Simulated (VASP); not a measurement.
# Ba16O15 (a cell with a defect) in VASP: single point with HSE06

Aim: the single point of Ba16O15 (a cell with a defect) with HSE06.

Program: VASP 6.6.1. These are calculated values, not measurements. Logs are shortened: lines on timing, memory, paths and dates and some standing lists are left out, and cuts for length are marked.

## (1) The cell of the first run

The cell holds a defect, 31 atoms: a = 9.653 Å, b = 9.653 Å, c = 9.653 Å, α = 109.47°, β = 109.47°, γ = 109.47°.

## (2) Single point, HSE06, collinear spin

File POSCAR:

```
Ba16O15
1.0
   -5.5733235000      5.5733235000      5.5733235000
    5.5733235000     -5.5733235000      5.5733235000
    5.5733235000      5.5733235000     -5.5733235000
Ba O
16 15
Direct
    0.0000000000      0.0000000000      0.0000000000
    0.0000000000      0.2500000000      0.7500000000
    0.0000000000      0.5000000000      0.5000000000
    0.0000000000      0.7500000000      0.2500000000
    0.2500000000      0.0000000000      0.7500000000
    0.2383864080      0.2383864080      0.5000000000
    0.2383864080      0.5000000000      0.2383864080
    0.2500000000      0.7500000000      0.0000000000
    0.5000000000      0.0000000000      0.5000000000
    0.5000000000      0.2383864080      0.2383864080
    0.5000000000      0.5000000000      0.0000000000
    0.5000000000      0.7616135920      0.7616135920
    0.7500000000      0.0000000000      0.2500000000
    0.7500000000      0.2500000000      0.0000000000
    0.7616135920      0.5000000000      0.7616135920
    0.7616135920      0.7616135920      0.5000000000
    0.0000000000      0.0000000000      0.5000000000
    0.0024662770      0.2512331390      0.2512331390
    0.0000000000      0.5000000000      0.0000000000
   -0.0024662770      0.7487668610      0.7487668610
    0.2512331390      0.0024662770      0.2512331390
    0.2512331390      0.2512331390      0.0024662770
    0.2512331390      0.5000000000      0.7487668610
    0.2512331390      0.7487668610      0.5000000000
    0.5000000000      0.0000000000      0.0000000000
    0.5000000000      0.2512331390      0.7487668610
    0.5000000000      0.7487668610      0.2512331390
    0.7487668610     -0.0024662770      0.7487668610
    0.7487668610      0.2512331390      0.5000000000
    0.7487668610      0.5000000000      0.2512331390
    0.7487668610      0.7487668610     -0.0024662770
```

File INCAR.step1:

```
SYSTEM = Ba16O15
PREC = Accurate
ENCUT = 520
EDIFF = 1E-5
ISMEAR = -1
SIGMA = 0.01
LREAL = Auto
LASPH = .True.
NELM = 150
ALGO = Normal
ISIF = 2
LWAVE = .True.
LCHARG = .False.
ISPIN = 2
MAGMOM = 0.01 0.01 0.01 0.01 0.01 0.01 0.01 0.01 0.01 0.01 0.01 0.01 0.01 0.01 0.01 0.01 -0.01 -0.01 -0.01 -0.01 -0.01 -0.01 -0.01 -0.01 -0.01 -0.01 -0.01 -0.01 -0.01 -0.01 -0.01
LORBIT = 11
NUPDOWN = 1.0
GGA = PE
NELECT = 249.0
NBANDS = 150
LUSENCCL = .False.
```

File INCAR.step2:

```
SYSTEM = Ba16O15
PREC = Accurate
ENCUT = 520
EDIFF = 1E-6
ISMEAR = -1
SIGMA = 0.01
LREAL = Auto
LASPH = .True.
NELM = 150
ALGO = Normal
ISIF = 2
LWAVE = .False.
LCHARG = .False.
ISPIN = 2
MAGMOM = 0.01 0.01 0.01 0.01 0.01 0.01 0.01 0.01 0.01 0.01 0.01 0.01 0.01 0.01 0.01 0.01 -0.01 -0.01 -0.01 -0.01 -0.01 -0.01 -0.01 -0.01 -0.01 -0.01 -0.01 -0.01 -0.01 -0.01 -0.01
LORBIT = 11
NUPDOWN = 1.0
GGA = PE
LHFCALC = .True.
HFSCREEN = 0.2079
PRECFOCK = Fast
ISTART = 1
NELECT = 249.0
NBANDS = 150
LUSENCCL = .False.
```

File KPOINTS:

```
Automatic mesh
0
Gamma
  1 1 1
  0 0 0
```

Potentials or basis: VASP PAW PBE potentials, release 64 (Ba_sv, O).

Launch:

```sh
> cat potpaw_PBE.64/Ba_sv/POTCAR potpaw_PBE.64/O/POTCAR > POTCAR
> cp INCAR.step1 INCAR
> mpirun -np 1 vasp_gam > vasp.out
> cp INCAR.step2 INCAR
> mpirun -np 1 vasp_gam > vasp.out
```

OUTCAR:

```text
SYSTEM = Ba16O15
   PREC = Accurate
   ENCUT = 520
   EDIFF = 1E-6
   ISMEAR = -1
   LREAL = Auto
   LASPH = .True.
   NELM = 150
   ISIF = 2
   ISPIN = 2
   LORBIT = 11
   NUPDOWN = 1.0
   GGA = PE
   LHFCALC = .True.
   HFSCREEN = 0.2079
   PRECFOCK = Fast
   ISTART = 1
   NELECT = 249.0

 ion  position               nearest neighbor table
   1  0.000  0.000  0.000-  18 2.79  20 2.79  21 2.79  28 2.79  22 2.79  31 2.79   2 3.94   4 3.94
                             5 3.94   8 3.94  13 3.94  14 3.94   6 3.94  16 3.94  10 3.94   7 3.94
   2  0.000  0.250  0.750-  17 2.79  19 2.79  28 2.80  22 2.80  23 2.80  29 2.80  16 3.85   7 3.85
                            15 3.85   6 3.85   8 3.94  11 3.94   9 3.94   5 3.94   1 3.94  14 3.94
   3  0.000  0.500  0.500-  18 2.79  20 2.79  23 2.79  24 2.79  29 2.79  30 2.79   5 3.94  13 3.94
                             2 3.94   8 3.94  14 3.94   4 3.94   7 3.94   6 3.94  15 3.94  16 3.94
   4  0.000  0.750  0.250-  17 2.79  19 2.79  21 2.80  31 2.80  30 2.80  24 2.80   6 3.85   7 3.85
                            15 3.85  16 3.85   9 3.94  14 3.94  11 3.94   1 3.94   3 3.94   8 3.94
   5  0.250  0.000  0.750-  17 2.79  25 2.79  20 2.80  22 2.80  24 2.80  26 2.80  16 3.85  10 3.85
                            12 3.85   6 3.85  14 3.94  11 3.94   3 3.94   2 3.94   1 3.94   8 3.94
   6  0.238  0.238  0.500-  17 2.66  23 2.78  26 2.78  18 2.78  21 2.78  13 3.85   4 3.85   2 3.85
                             5 3.85   3 3.94   9 3.94  11 3.94   1 3.94  12 4.12   7 4.12  15 4.12
   7  0.238  0.500  0.238-  19 2.66  27 2.78  24 2.78  22 2.78  18 2.78   4 3.85   8 3.85  14 3.85
                             2 3.85   3 3.94  11 3.94   9 3.94   1 3.94   6 4.12  12 4.12  16 4.12
   8  0.250  0.750  0.000-  19 2.79  25 2.79  21 2.80  20 2.80  23 2.80  27 2.80  12 3.85  15 3.85
                             7 3.85  10 3.85  13 3.94   2 3.94   5 3.94   1 3.94   9 3.94   4 3.94
   9  0.500  0.000  0.500-  21 2.79  28 2.79  26 2.79  27 2.79  24 2.79  29 2.79   2 3.94   4 3.94
[... 16 lines left out ...]
  18  0.002  0.251  0.251-   6 2.78   7 2.78   3 2.79   1 2.79  13 2.80  14 2.80
  19  0.000  0.500  0.000-   7 2.66  15 2.66   2 2.79   8 2.79  14 2.79   4 2.79
  20  0.998  0.749  0.749-  16 2.78  15 2.78   3 2.79   1 2.79   5 2.80   8 2.80
  21  0.251  0.002  0.251-   6 2.78  10 2.78   9 2.79   1 2.79   4 2.80   8 2.80
  22  0.251  0.251  0.002-   7 2.78  10 2.78  11 2.79   1 2.79   5 2.80   2 2.80
  23  0.251  0.500  0.749-  12 2.78   6 2.78  11 2.79   3 2.79   2 2.80   8 2.80
  24  0.251  0.749  0.500-   7 2.78  12 2.78   9 2.79   3 2.79   5 2.80   4 2.80
  25  0.500  0.000  0.000-  10 2.66  12 2.66   5 2.79   8 2.79  13 2.79  14 2.79
  26  0.500  0.251  0.749-  15 2.78   6 2.78  11 2.79   9 2.79  14 2.80   5 2.80
  27  0.500  0.749  0.251-   7 2.78  16 2.78  11 2.79   9 2.79  13 2.80   8 2.80
  28  0.749  0.998  0.749-  16 2.78  12 2.78   9 2.79   1 2.79   2 2.80  14 2.80
  29  0.749  0.251  0.500-  10 2.78  15 2.78   3 2.79   9 2.79  13 2.80   2 2.80
  30  0.749  0.500  0.251-  10 2.78  16 2.78  11 2.79   3 2.79  14 2.80   4 2.80
  31  0.749  0.749  0.998-  12 2.78  15 2.78  11 2.79   1 2.79  13 2.80   4 2.80

  LATTYP: Found a body centered cubic cell.
 ALAT       =    11.1466470000

  Lattice vectors:

 A1 = (  -5.5733235000,   5.5733235000,   5.5733235000)
 A2 = (   5.5733235000,  -5.5733235000,   5.5733235000)
[... 246 lines left out ...]
      1     -26.6942      1.00000
      2     -26.5030      1.00000
      3     -26.5030      1.00000
      4     -26.4936      1.00000
      5     -26.4936      1.00000
      6     -26.4936      1.00000
[... 128 lines left out ...]
    135       6.8740      0.00000
    136       6.8740      0.00000
 Fermi energy:         1.1499429114

 spin component 2

 k-point     1 :       0.0000    0.0000    0.0000
  band No.  band energies     occupation
      1     -26.6783      1.00000
      2     -26.4799      1.00000
      3     -26.4799      1.00000
      4     -26.4606      1.00000
      5     -26.4606      1.00000
      6     -26.4606      1.00000
[... 128 lines left out ...]
    135       6.8887      0.00000
    136       6.8887      0.00000
 [bands above 136 left out]

------------------------ aborting loop because EDIFF is reached ----------------------------------------

  FORCE on cell =-STRESS in cart. coord.  units (eV):
  Direction    XX          YY          ZZ          XY          YZ          ZX
  --------------------------------------------------------------------------------------
  -------------------------------------------------------------------------------------
  Total        0.0238039      0.0238039      0.0238039      0.0000000      0.0000000      0.0000000
  in kB        0.0550752      0.0550752      0.0550752      0.0000000      0.0000000      0.0000000
  external PRESSURE =       0.0550752 kB  Pullay stress =       0.0000000 kB

 VOLUME and BASIS-vectors are now :
 -----------------------------------------------------------------------------
  energy-cutoff  :      520.00
  volume of cell :      692.47
      direct lattice vectors                 reciprocal lattice vectors
    -5.573323500  5.573323500  5.573323500     0.000000000  0.089713077  0.089713077
     5.573323500 -5.573323500  5.573323500     0.089713077  0.000000000  0.089713077
     5.573323500  5.573323500 -5.573323500     0.089713077  0.089713077  0.000000000

 POSITION                                       TOTAL-FORCE (eV/Angst)
 -----------------------------------------------------------------------------------
      0.00000      0.00000      0.00000        -0.000000      0.000000     -0.000000
      5.57332      2.78666     -2.78666        -0.000000      0.000000     -0.000000
      5.57332      0.00000      0.00000        -0.000000      0.000000     -0.000000
      5.57332     -2.78666      2.78666        -0.000000      0.000000     -0.000000
      2.78666      5.57332     -2.78666        -0.000000      0.000000     -0.000000
      2.78666      2.78666     -0.12945        -0.000000      0.000000     -0.017188
[... 23 lines left out ...]
      0.01375      2.78666      5.55958         0.000854      0.000000     -0.000854
      5.55958      5.55958      2.78666        -0.000854     -0.000854     -0.000000
 -----------------------------------------------------------------------------------
    total drift:                                0.000005      0.000003      0.000008

  FREE ENERGIE OF THE ION-ELECTRON SYSTEM (eV)
  ---------------------------------------------------
  free  energy   TOTEN  =      -212.0646740689 eV

  energy  without entropy=     -212.0646740689  energy(sigma->0) =     -212.06467407

 total charge

# of ion       s       p       d       tot
------------------------------------------
    1        2.008   5.639   0.271   7.918
    2        2.008   5.638   0.267   7.913
    3        2.008   5.639   0.271   7.918
    4        2.008   5.638   0.267   7.913
    5        2.008   5.638   0.267   7.913
    6        2.015   5.620   0.292   7.927
[... 23 lines left out ...]
   30        1.556   3.412   0.000   4.968
   31        1.556   3.412   0.000   4.968
--------------------------------------------------
tot         55.529 141.318   4.439 201.286

 magnetization (x)

# of ion       s       p       d       tot
------------------------------------------
    1        0.000  -0.000   0.000   0.000
    2        0.001  -0.000   0.000   0.001
    3        0.000  -0.000   0.000   0.000
    4        0.001  -0.000   0.000   0.001
    5        0.001  -0.000   0.000   0.001
    6        0.008   0.006   0.020   0.034
[... 23 lines left out ...]
   30        0.000  -0.000   0.000  -0.000
   31        0.000  -0.000   0.000  -0.000
--------------------------------------------------
tot          0.064   0.013   0.119   0.196
```

OSZICAR.step1:

```text
N       E                     dE             d eps       ncg     rms          rms(c)
DAV:   1     0.297099947009E+04    0.29710E+04   -0.13488E+05   600   0.161E+03
DAV:   2     0.113069749892E+03   -0.28579E+04   -0.27529E+04   976   0.362E+02
DAV:   3    -0.211441644155E+03   -0.32451E+03   -0.32205E+03   712   0.130E+02
DAV:   4    -0.222430474417E+03   -0.10989E+02   -0.10950E+02   792   0.221E+01
DAV:   5    -0.222814042004E+03   -0.38357E+00   -0.38335E+00   880   0.403E+00    0.374E+01
DAV:   6    -0.182436910567E+03    0.40377E+02   -0.29300E+02   760   0.332E+01    0.228E+01
DAV:   7    -0.180395124691E+03    0.20418E+01   -0.26573E+01   720   0.112E+01    0.910E+00
DAV:   8    -0.180107131708E+03    0.28799E+00   -0.18564E+00   696   0.366E+00    0.373E+00
DAV:   9    -0.180397337490E+03   -0.29021E+00   -0.39952E-01   712   0.181E+00    0.935E-01
DAV:  10    -0.180462501011E+03   -0.65164E-01   -0.39601E-02   808   0.495E-01    0.501E-01
DAV:  11    -0.180474958517E+03   -0.12458E-01   -0.89546E-03   704   0.258E-01    0.208E-01
DAV:  12    -0.180476926223E+03   -0.19677E-02   -0.40507E-03   680   0.159E-01    0.674E-02
DAV:  13    -0.180477195566E+03   -0.26934E-03   -0.59389E-04   792   0.546E-02    0.347E-02
DAV:  14    -0.180477217521E+03   -0.21955E-04   -0.66735E-05   624   0.199E-02    0.188E-02
DAV:  15    -0.180477233050E+03   -0.15529E-04   -0.22148E-05   528   0.129E-02    0.843E-03
DAV:  16    -0.180477235452E+03   -0.24011E-05   -0.10615E-05   440   0.885E-03
   1 F= -.18047724E+03 E0= -.18047724E+03  d E =-.911518E-14  mag=     1.0001
```

It took 4.7 min on 1 × NVIDIA H100 80GB with 1 thread of Intel Xeon Platinum 8481C at 2.70GHz (Sapphire Rapids), shared host; peak memory 1.6 GiB.

What came out:

```yaml
Free_energy: -212.0647 eV
Largest_force: 0.017 eV/Å
Net_moment: 1.00 μB per cell
Site_moments: Ba +0.00, +0.03 (each value once); O -0.01, -0.00 (each value once) μB
Valence_electrons_inside_the_program's_atomic_spheres: Ba 7.92, 7.91, 7.93 (each value once); O 4.98, 4.97 (each value once)
```

Forces in eV/Å, atoms in the order of the input:
```
Ba   0.000  0.000  0.000
Ba   0.000  0.000  0.000
Ba   0.000  0.000  0.000
Ba   0.000  0.000  0.000
Ba   0.000  0.000  0.000
Ba   0.000  0.000 -0.017
Ba   0.000 -0.017  0.000
Ba   0.000  0.000  0.000
Ba   0.000  0.000  0.000
Ba  -0.017  0.000  0.000
Ba   0.000  0.000  0.000
Ba   0.017  0.000  0.000
Ba   0.000  0.000  0.000
Ba   0.000  0.000  0.000
Ba   0.000  0.017  0.000
Ba   0.000  0.000  0.017
O    0.000  0.000  0.000
O    0.000  0.001  0.001
O    0.000  0.000  0.000
O    0.000 -0.001 -0.001
O    0.001  0.000  0.001
O    0.001  0.001  0.000
O   -0.001  0.000  0.001
O   -0.001  0.001  0.000
O    0.000  0.000  0.000
O    0.000 -0.001  0.001
O    0.000  0.001 -0.001
O   -0.001  0.000 -0.001
O    0.001 -0.001  0.000
O    0.001  0.000 -0.001
O   -0.001 -0.001  0.000
```

Caveat: the k points lie up to 0.80 Å⁻¹ apart; the cell carries a net charge on a neutralising background, which shifts energy and pressure; the cell is charged against a uniform background, so pressure and absolute levels hang on convention; the PAW data sets were made with another functional, which shifts forces and pressure a little; the total moment is fixed, so each spin has its own Fermi level and the state may be an excited one.
